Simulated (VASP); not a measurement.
## BaAs2Ru2: does spin-orbit coupling change the cell?

Aim: relax BaAs2Ru2 with and without spin-orbit coupling. The starting structure is a computed structure from the Materials Project. The first relaxation on each setting starts from this cell expanded by 3 % in volume.

Main program and level: VASP 6.6.1; Kohn-Sham DFT with plane waves and PAW; PBEsol and PBEsol + spin-orbit coupling.

**1. Starting point**

Symmetry: I4/mmm, No. 139, tetragonal system. The conventional cell has a = 4.171 Å, b = 4.171 Å, c = 12.425 Å, α = 90.00°, β = 90.00°, γ = 90.00°. Nearest to Ba lie 8 As at 3.50 Å and 8 Ru at 3.74 Å. Nearest to Ru lie 4 As at 2.42 Å and 4 Ru at 2.95 Å and 4 Ba at 3.74 Å. Nearest to As lie 4 Ru at 2.42 Å and 4 Ba at 3.50 Å. Farther neighbours are not listed.

**2. Relaxation without spin-orbit coupling**

This run starts from the cell of an earlier relaxation, which isn't shown; the restart sets up the plane waves anew.

INCAR

```
SYSTEM = BaAs2Ru2
PREC = Accurate
ENCUT = 450
EDIFF = 1E-06
NELM = 100
ISMEAR = 1
SIGMA = 0.15
LREAL = .FALSE.
ALGO = Normal
GGA = PS
NBANDS = 30
LASPH = .TRUE.
LORBIT = 11
LWAVE = .FALSE.
LCHARG = .FALSE.
KPAR = 8
IBRION = 2
NSW = 50
ISIF = 3
EDIFFG = -0.006
```

POSCAR

```
BaAs2Ru2
1.0
   -4.1479827848      0.0000000000      0.0000000000
    0.0000000000      4.1479827848      0.0000000000
    2.0739913924     -2.0739913924     -6.0701517957
Ba Ru As
1 2 2
Direct
    0.0000000000      0.0000000000      0.0000000000
    0.2500000000      0.7500000000      0.5000000000
    0.7500000000      0.2500000000      0.5000000000
    0.6485533936      0.6485533936      0.2971067872
    0.3514466064      0.3514466064      0.7028932128
```

KPOINTS

```
Automatic mesh
0
Gamma
6 6 6
0 0 0
```

Potentials, in the order of the species: Ba_sv, Ru_pv and As (PBE family, release 64).

Run with:

```
> mpirun -np 8 vasp_std
```

What it wrote:

```text
[banner, memory and clock lines left out]
running    8 mpi-ranks, on    1 nodes
 distrk:  each k-point on    1 cores,    8 groups
 distr:  one band on    1 cores,    1 groups

 POSCAR found type information on POSCAR BaRuAs
 POSCAR found :  3 types and       5 ions
|                                                                             |
|           W    W    AA    RRRRR   N    N  II  N    N   GGGG   !!!           |
|           W    W   A  A   R    R  NN   N  II  NN   N  G    G  !!!           |
|           W    W  A    A  R    R  N N  N  II  N N  N  G       !!!           |
|           W WW W  AAAAAA  RRRRR   N  N N  II  N  N N  G  GGG   !            |
|           WW  WW  A    A  R   R   N   NN  II  N   NN  G    G                |
|           W    W  A    A  R    R  N    N  II  N    N   GGGG   !!!           |
|                                                                             |
|     For optimal performance we recommend to set                             |
|       NCORE = 2 up to number-of-cores-per-socket                            |
|     NCORE specifies how many cores store one orbital (NPAR=cpu/NCORE).      |
|     This setting can greatly improve the performance of VASP for DFT.       |
|     The default, NCORE=1 might be grossly inefficient on modern             |
|     multi-core architectures or massively parallel machines. Do your        |
|     Unfortunately you need to use the default for GW and RPA                |
|     calculations (for HF NCORE is supported but not extensively tested      |
|     yet).                                                                   |
|                                                                             |

|                                                                             |
|               ----> ADVICE to this user running VASP <----                  |
|                                                                             |
|     You enforced a specific xc type in the INCAR file but a different       |
|     [... a line on the potential file left out ...]
|     I HOPE YOU KNOW WHAT YOU ARE DOING!                                     |
|                                                                             |

 LDA part: xc-table for (Slater+PW92), standard interpolation
 POSCAR, INCAR and KPOINTS ok, starting setup
 FFT: planning ... GRIDC
 FFT: planning ... GRID_SOFT
 FFT: planning ... GRID
 WAVECAR not read
 entering main loop
       N       E                     dE             d eps       ncg     rms          rms(c)
DAV:   1     0.383569701214E+03    0.38357E+03   -0.24083E+04  1944   0.136E+03
DAV:   2    -0.170737184078E+02   -0.40064E+03   -0.38291E+03  2068   0.372E+02
DAV:   3    -0.368481523388E+02   -0.19774E+02   -0.19232E+02  2456   0.751E+01
DAV:   4    -0.372547698365E+02   -0.40662E+00   -0.40505E+00  2302   0.916E+00
DAV:   5    -0.372656904548E+02   -0.10921E-01   -0.10917E-01  2468   0.138E+00    0.190E+01
DAV:   6    -0.365333842430E+02    0.73231E+00   -0.78029E+00  2058   0.185E+01    0.553E+00
DAV:   7    -0.361705369617E+02    0.36285E+00   -0.22567E+00  2034   0.105E+01    0.548E+00
DAV:   8    -0.360773160716E+02    0.93221E-01   -0.32024E-01  2114   0.381E+00    0.934E-01
DAV:   9    -0.360748041842E+02    0.25119E-02   -0.34567E-02  2192   0.993E-01    0.215E-01
DAV:  10    -0.360744133216E+02    0.39086E-03   -0.36806E-03  2150   0.415E-01    0.554E-02
DAV:  11    -0.360744339970E+02   -0.20675E-04   -0.18736E-04  2144   0.782E-02    0.305E-02
DAV:  12    -0.360744397533E+02   -0.57563E-05   -0.29910E-05  2182   0.284E-02    0.159E-02
DAV:  13    -0.360744382319E+02    0.15213E-05   -0.73758E-06  1886   0.184E-02    0.265E-03
DAV:  14    -0.360744381820E+02    0.49979E-07   -0.73993E-07  1320   0.429E-03
   1 F= -.36074438E+02 E0= -.36074454E+02  d E =-.360744E+02
[...]
2 F= -.36074444E+02 E0= -.36074454E+02  d E =-.569956E-05
[...]
3 F= -.36074448E+02 E0= -.36074460E+02  d E =-.963683E-05
 curvature:  -0.32 expect dE=-0.362E-05 dE for cont linesearch -0.673E-08
 trial: gam= 0.46164 g(F)=  0.554E-05 g(S)=  0.584E-05 ort = 0.699E-06 (trialstep = 0.927E+00)
 search vector abs. value=  0.169E-04
 bond charge predicted
       N       E                     dE             d eps       ncg     rms          rms(c)
DAV:   1    -0.360745206611E+02   -0.72563E-04   -0.18560E-03  1914   0.273E-01    0.504E-02
DAV:   2    -0.360744750932E+02    0.45568E-04   -0.34037E-04  2016   0.133E-01    0.357E-02
DAV:   3    -0.360744569898E+02    0.18103E-04   -0.50566E-05  2006   0.515E-02    0.107E-02
DAV:   4    -0.360744549540E+02    0.20358E-05   -0.12420E-05  2214   0.177E-02    0.328E-03
DAV:   5    -0.360744549682E+02   -0.14207E-07   -0.63193E-07  1068   0.493E-03
   4 F= -.36074455E+02 E0= -.36074464E+02  d E =-.714946E-05
 trial-energy change:   -0.000007  1 .order   -0.000008   -0.000011   -0.000005
 step:   1.8696(harm=  1.8696)  dis= 0.00078  next Energy=   -36.074459 (dE=-0.109E-04)
 reached required accuracy - stopping structural energy minimisation
```

It took 19 s on 8 MPI ranks of Intel Xeon 6975P-C (Granite Rapids), shared host; peak memory 2.2 GiB; 2.4 min of CPU time.

Lines that name or quote the potential files are left out of all logs, and their timing lines are given in words.

Parts of OUTCAR (step 2):

```text
ion  position               nearest neighbor table
   1  0.000  0.000  0.000-   4 3.44   5 3.44   4 3.44   5 3.44   5 3.44   4 3.44   5 3.44   4 3.44
                             3 3.68   2 3.68   3 3.68   2 3.68   3 3.68   3 3.68   2 3.68   2 3.68
   2  0.250  0.750  0.500-   4 2.41   5 2.41   5 2.41   4 2.41   3 2.93   3 2.93   3 2.93   3 2.93
                             1 3.68   1 3.68   1 3.68   1 3.68
   3  0.750  0.250  0.500-   4 2.41   5 2.41   5 2.41   4 2.41   2 2.93   2 2.93   2 2.93   2 2.93
                             1 3.68   1 3.68   1 3.68   1 3.68
   4  0.649  0.649  0.297-   2 2.41   3 2.41   2 2.41   3 2.41   1 3.44   1 3.44   1 3.44   1 3.44

  LATTYP: Found a body centered tetragonal cell.
 ALAT       =     4.1479827848
 C/A-ratio  =     2.9267970050

 Subroutine GETGRP returns: Found 16 space group operations
 (whereof 16 operations were pure point group operations)

The static configuration has the point symmetry D_4h.

 Found     30 irreducible k-points:

   k-points           NKPTS =     30   k-points in BZ     NKDIM =     30   number of bands    NBANDS=     30

   dimension x,y,z NGX =    30 NGY =   30 NGZ =   48
   dimension x,y,z NGXF=    60 NGYF=   60 NGZF=   96

   ENCUT  =  450.0 eV  33.07 Ry    5.75 a.u.   7.17  7.17 11.66*2*pi/ulx,y,z

   NELECT =      48.0000    total number of electrons

 k-points in reciprocal lattice and weights: Automatic mesh
   0.00000000  0.00000000  0.00000000       0.005
   0.16666667  0.00000000  0.00000000       0.037
   0.33333333  0.00000000 -0.00000000       0.037
   0.50000000  0.00000000 -0.00000000       0.019
   0.16666667  0.16666667  0.00000000       0.037
   0.33333333  0.16666667  0.00000000       0.074
   0.50000000  0.16666667  0.00000000       0.074
  -0.33333333  0.16666667  0.00000000       0.074
  -0.16666667  0.16666667  0.00000000       0.019
[...]
0.16666667  0.16666667  0.33333333       0.019
   0.00000000  0.00000000  0.50000000       0.005

 average (electrostatic) potential at core
       1 -33.2526       2 -72.4620       3 -72.4620       4 -47.8141       5 -47.8141

 E-fermi :   6.6961

 k-point     1 :       0.0000    0.0000    0.0000
  band No.  band energies     occupation
    ...
     20       5.5006      2.00000
     21       5.6080      2.00000
     22       6.4484      2.04140
     23       6.5114      2.07090
     24       6.5114      2.07090
     25       6.9673     -0.02823
     26       7.8616     -0.00000
     27       9.0351     -0.00000
     28       9.8248      0.00000
     29       9.8248      0.00000
    ...

 k-point     2 :       0.1667    0.0000    0.0000
  band No.  band energies     occupation
    ...
     20       5.3446      2.00000
     21       5.6989      2.00000
     22       6.1075      2.00000
     23       6.2222      2.00007
     24       6.2369      2.00013
     25       7.0980     -0.00100
     26       7.9505     -0.00000
     27       9.0920     -0.00000
     28       9.1067     -0.00000
     29      10.1341      0.00000
    ...

 k-point     3 :       0.3333    0.0000   -0.0000
  band No.  band energies     occupation
    ...
     20       5.0510      2.00000
     21       5.3123      2.00000
     22       5.4649      2.00000
     23       5.5624      2.00000
     24       5.8975      2.00000
     25       7.2023     -0.00002
     26       8.0101     -0.00000
     27       8.8248     -0.00000
     28       9.4415     -0.00000
     29      10.1515      0.00000
    ...

  Total        0.0090118      0.0090118     -0.0059796      0.0000000      0.0000000      0.0000000
  in kB        0.1383330      0.1383330     -0.0917889      0.0000000      0.0000000      0.0000000
  external PRESSURE =       0.0616257 kB  Pullay stress =       0.0000000 kB

  energy-cutoff  :      450.00
  volume of cell :      104.37
      direct lattice vectors                 reciprocal lattice vectors
    -4.147735443  0.000000000  0.000000000    -0.241095416 -0.000000000 -0.082413195
     0.000000000  4.147735443 -0.000000000    -0.000000000  0.241095416 -0.082413195
     2.073867721 -2.073867721 -6.066989636    -0.000000000 -0.000000000 -0.164826390

 POSITION                                       TOTAL-FORCE (eV/Angst)
 -----------------------------------------------------------------------------------
     -0.00000      0.00000     -0.00000        -0.000000      0.000000      0.000000
      0.00000      2.07387     -3.03349         0.000000      0.000000      0.000000
     -2.07387      0.00000     -3.03349        -0.000000     -0.000000     -0.000000
     -2.07387      2.07387     -1.80209         0.000000     -0.000000      0.003639
     -0.00000      0.00000     -4.26490        -0.000000      0.000000     -0.003639
 -----------------------------------------------------------------------------------
    total drift:                                0.000000      0.000000     -0.000000

  FREE ENERGIE OF THE ION-ELECTRON SYSTEM (eV)
  ---------------------------------------------------
  free  energy   TOTEN  =       -36.0744549682 eV

  energy  without entropy=      -36.0744809629  energy(sigma->0) =      -36.07446363

 reached required accuracy - stopping structural energy minimisation

 total charge
# of ion       s       p       d       tot
------------------------------------------
    1        2.004   5.581   0.351   7.936
    2        0.319   6.241   6.205  12.765
    3        0.319   6.241   6.205  12.765
    4        1.210   1.557   0.103   2.870
    5        1.210   1.557   0.103   2.870
--------------------------------------------------
tot          5.062  21.176  12.966  39.204

[... 3 further parts left out ...]
```

CONTCAR:

```
BaAs2Ru2
   1.00000000000000
    -4.1477354426690232    0.0000000000000000    0.0000000000000000
     0.0000000000000000    4.1477354426690232   -0.0000000000000000
     2.0738677213345116   -2.0738677213345116   -6.0669896355184374
  Ba              Ru              As
     1     2     2
Direct
     0.0000000000000000    0.0000000000000000    0.0000000000000000
     0.2500000000000000    0.7500000000000000    0.5000000000000000
     0.7500000000000000    0.2500000000000000    0.5000000000000000
     0.6485161117903896    0.6485161117903896    0.2970322235807865
     0.3514838882096104    0.3514838882096104    0.7029677764192136
```

The run shows no gap at this level; if that holds and bands cross the Fermi level widely, this k-mesh is coarse for it. The PAW data sets were made with PBE, which is usual practice but a small mismatch for other functionals. The run keeps the 16 symmetry operations of its start, so it cannot find a distortion of lower symmetry.

Without spin-orbit coupling the relaxed cell holds 20.875 Å³ an atom, with a = 4.148 Å and c = 12.134 Å.

**3. Relaxation with spin-orbit coupling**

Against step 2 the input has LNONCOLLINEAR = .TRUE., MAGMOM = 0 0 0 0 0 0 0 0 0 0 0 0 0 0 0, GGA_COMPAT = .FALSE. and LSORBIT = .TRUE. (also changed: NBANDS and LMAXMIX). This run starts from the cell of an earlier relaxation, which isn't shown; the restart sets up the plane waves anew.

INCAR: that of step 2 with these lines changed.

```diff
@@ -10,4 +10,9 @@
 GGA = PS
-NBANDS = 30
+LNONCOLLINEAR = .TRUE.
+MAGMOM = 0 0 0 0 0 0 0 0 0 0 0 0 0 0 0
+NBANDS = 60
+GGA_COMPAT = .FALSE.
 LASPH = .TRUE.
+LSORBIT = .TRUE.
+LMAXMIX = 4
 LORBIT = 11
```

POSCAR

```
BaAs2Ru2
1.0
   -4.1482280431      0.0000000000      0.0000000000
    0.0000000000      4.1482280431      0.0000000000
    2.0741140215     -2.0741140215     -6.0664676134
Ba Ru As
1 2 2
Direct
    0.0000000000      0.0000000000      0.0000000000
    0.2500000000      0.7500000000      0.5000000000
    0.7500000000      0.2500000000      0.5000000000
    0.6484321716      0.6484321716      0.2968643432
    0.3515678284      0.3515678284      0.7031356568
```

KPOINTS is that of step 2.

Run with:

```
> mpirun -np 8 vasp_ncl
```

What it wrote:

```text
[banner, memory and clock lines left out]
running    8 mpi-ranks, on    1 nodes
[...]
[... a notice as in an earlier step ...]

 [... a notice as in an earlier step ...]

 LDA part: xc-table for (Slater+PW92), standard interpolation
 POSCAR, INCAR and KPOINTS ok, starting setup
[...]
entering main loop
       N       E                     dE             d eps       ncg     rms          rms(c)
DAV:   1     0.405780304465E+03    0.40578E+03   -0.23868E+04  4152   0.137E+03
DAV:   2    -0.100707117015E+02   -0.41585E+03   -0.39725E+03  4220   0.374E+02
DAV:   3    -0.369495599927E+02   -0.26879E+02   -0.26149E+02  4692   0.853E+01
DAV:   4    -0.377343728297E+02   -0.78481E+00   -0.78055E+00  4816   0.123E+01
[...]
DAV:  12    -0.365619426761E+02   -0.44626E-05   -0.37106E-05  4576   0.329E-02    0.228E-02
DAV:  13    -0.365619442720E+02   -0.15958E-05   -0.75657E-06  3648   0.160E-02    0.503E-03
DAV:  14    -0.365619441458E+02    0.12612E-06   -0.59943E-07  2700   0.406E-03
   1 F= -.36561944E+02 E0= -.36561760E+02  d E =-.365619E+02  mag=    -0.0000    -0.0000    -0.0000
[...]
reached required accuracy - stopping structural energy minimisation
```

Elapsed: 42 s, on 8 MPI ranks; peak memory 4.2 GiB; 5.5 min of CPU time.

Parts of OUTCAR (step 3):

```text
  Total       -0.0135389     -0.0135389     -0.0181911      0.0000000      0.0000000     -0.0000000
  in kB       -0.2077945     -0.2077945     -0.2791948      0.0000000      0.0000000     -0.0000000
  external PRESSURE =      -0.2315946 kB  Pullay stress =       0.0000000 kB

 POSITION                                       TOTAL-FORCE (eV/Angst)
 -----------------------------------------------------------------------------------
      0.00000      0.00000      0.00000         0.000000     -0.000000      0.000000
     -0.00000      2.07411     -3.03323        -0.000000      0.000000      0.000000
     -2.07411      0.00000     -3.03323         0.000000      0.000000      0.000000
     -2.07411      2.07411     -1.80092         0.000000     -0.000000      0.005584
     -0.00000      0.00000     -4.26555        -0.000000      0.000000     -0.005584
 -----------------------------------------------------------------------------------
    total drift:                               -0.000000      0.000000     -0.000000

  FREE ENERGIE OF THE ION-ELECTRON SYSTEM (eV)
  ---------------------------------------------------
  free  energy   TOTEN  =       -36.5619441458 eV

  energy  without entropy=      -36.5613925658  energy(sigma->0) =      -36.56176029

 magnetization (x)
# of ion       s       p       d       tot
------------------------------------------
    1        0.000   0.000   0.000   0.000
    2        0.000   0.000   0.000   0.000
    3        0.000   0.000   0.000   0.000
    4       -0.000   0.000   0.000  -0.000
    5       -0.000   0.000   0.000  -0.000
--------------------------------------------------
tot         -0.000   0.000   0.000   0.000

 magnetization (y)
# of ion       s       p       d       tot
------------------------------------------
    1        0.000   0.000   0.000   0.000
    2       -0.000   0.000  -0.000  -0.000
    3       -0.000   0.000   0.000   0.000
    4       -0.000   0.000   0.000  -0.000
    5       -0.000   0.000   0.000  -0.000
--------------------------------------------------
tot         -0.000   0.000  -0.000  -0.000

 magnetization (z)
# of ion       s       p       d       tot
------------------------------------------
    1        0.000  -0.000   0.000   0.000
    2        0.000   0.000   0.000   0.000
    3        0.000   0.000   0.000   0.000
    4        0.000   0.000   0.000   0.000
    5        0.000   0.000   0.000   0.000
--------------------------------------------------
tot          0.000  -0.000   0.000   0.000

[... 1 part as in an earlier step ...]

[... 3 further parts left out ...]
[key lines of the parts left out:]
E-fermi :   6.6911
```

With spin-orbit coupling the relaxed cell holds 20.878 Å³ an atom, with a = 4.148 Å and c = 12.133 Å.

**4. Comparison**

```
                        run  volume (Å³/atom)   a (Å)    c (Å)  pressure left (GPa)  core minutes
without spin-orbit coupling            20.875  4.1477   12.134                0.006          12.3
   with spin-orbit coupling            20.878  4.1482  12.1329               -0.023          45.5
```

Core minutes are wall time times ranks, summed over the relaxations behind a row (those for a bulk modulus apart), on shared hosts.

**5. Summary of results**

| Quantity | Value |
| --- | --- |
| volume without spin-orbit coupling | 20.875 Å³/atom |
| volume with spin-orbit coupling | 20.878 Å³/atom |

The run with spin-orbit coupling gives a volume +0.02 % from the one without (a +0.01 % and c -0.01 %). The relaxations stop with 0.006 and -0.023 GPa left; at a bulk modulus of 50 GPa, to name a scale, that difference alone shifts the volume by 0.06 %. The change found is no larger, so no effect on the volume is resolved. The k mesh isn't tested here. GGA_COMPAT also differs between the two, which alone can make a change this small. Further runs on this material are not shown.

[Lines on the potential files, build, host, timing and source positions are cut from VASP's logs without a mark.]

[Logs are printed without paths, hosts, clocks, repeated set-up lines and the standing remarks that a program may print on its own settings, such as how far it seeks lower states.]

[Hosts, paths, dates, database ids (printed as entryN), source tags and the programs' standing remarks are cut or masked in the printed files.]
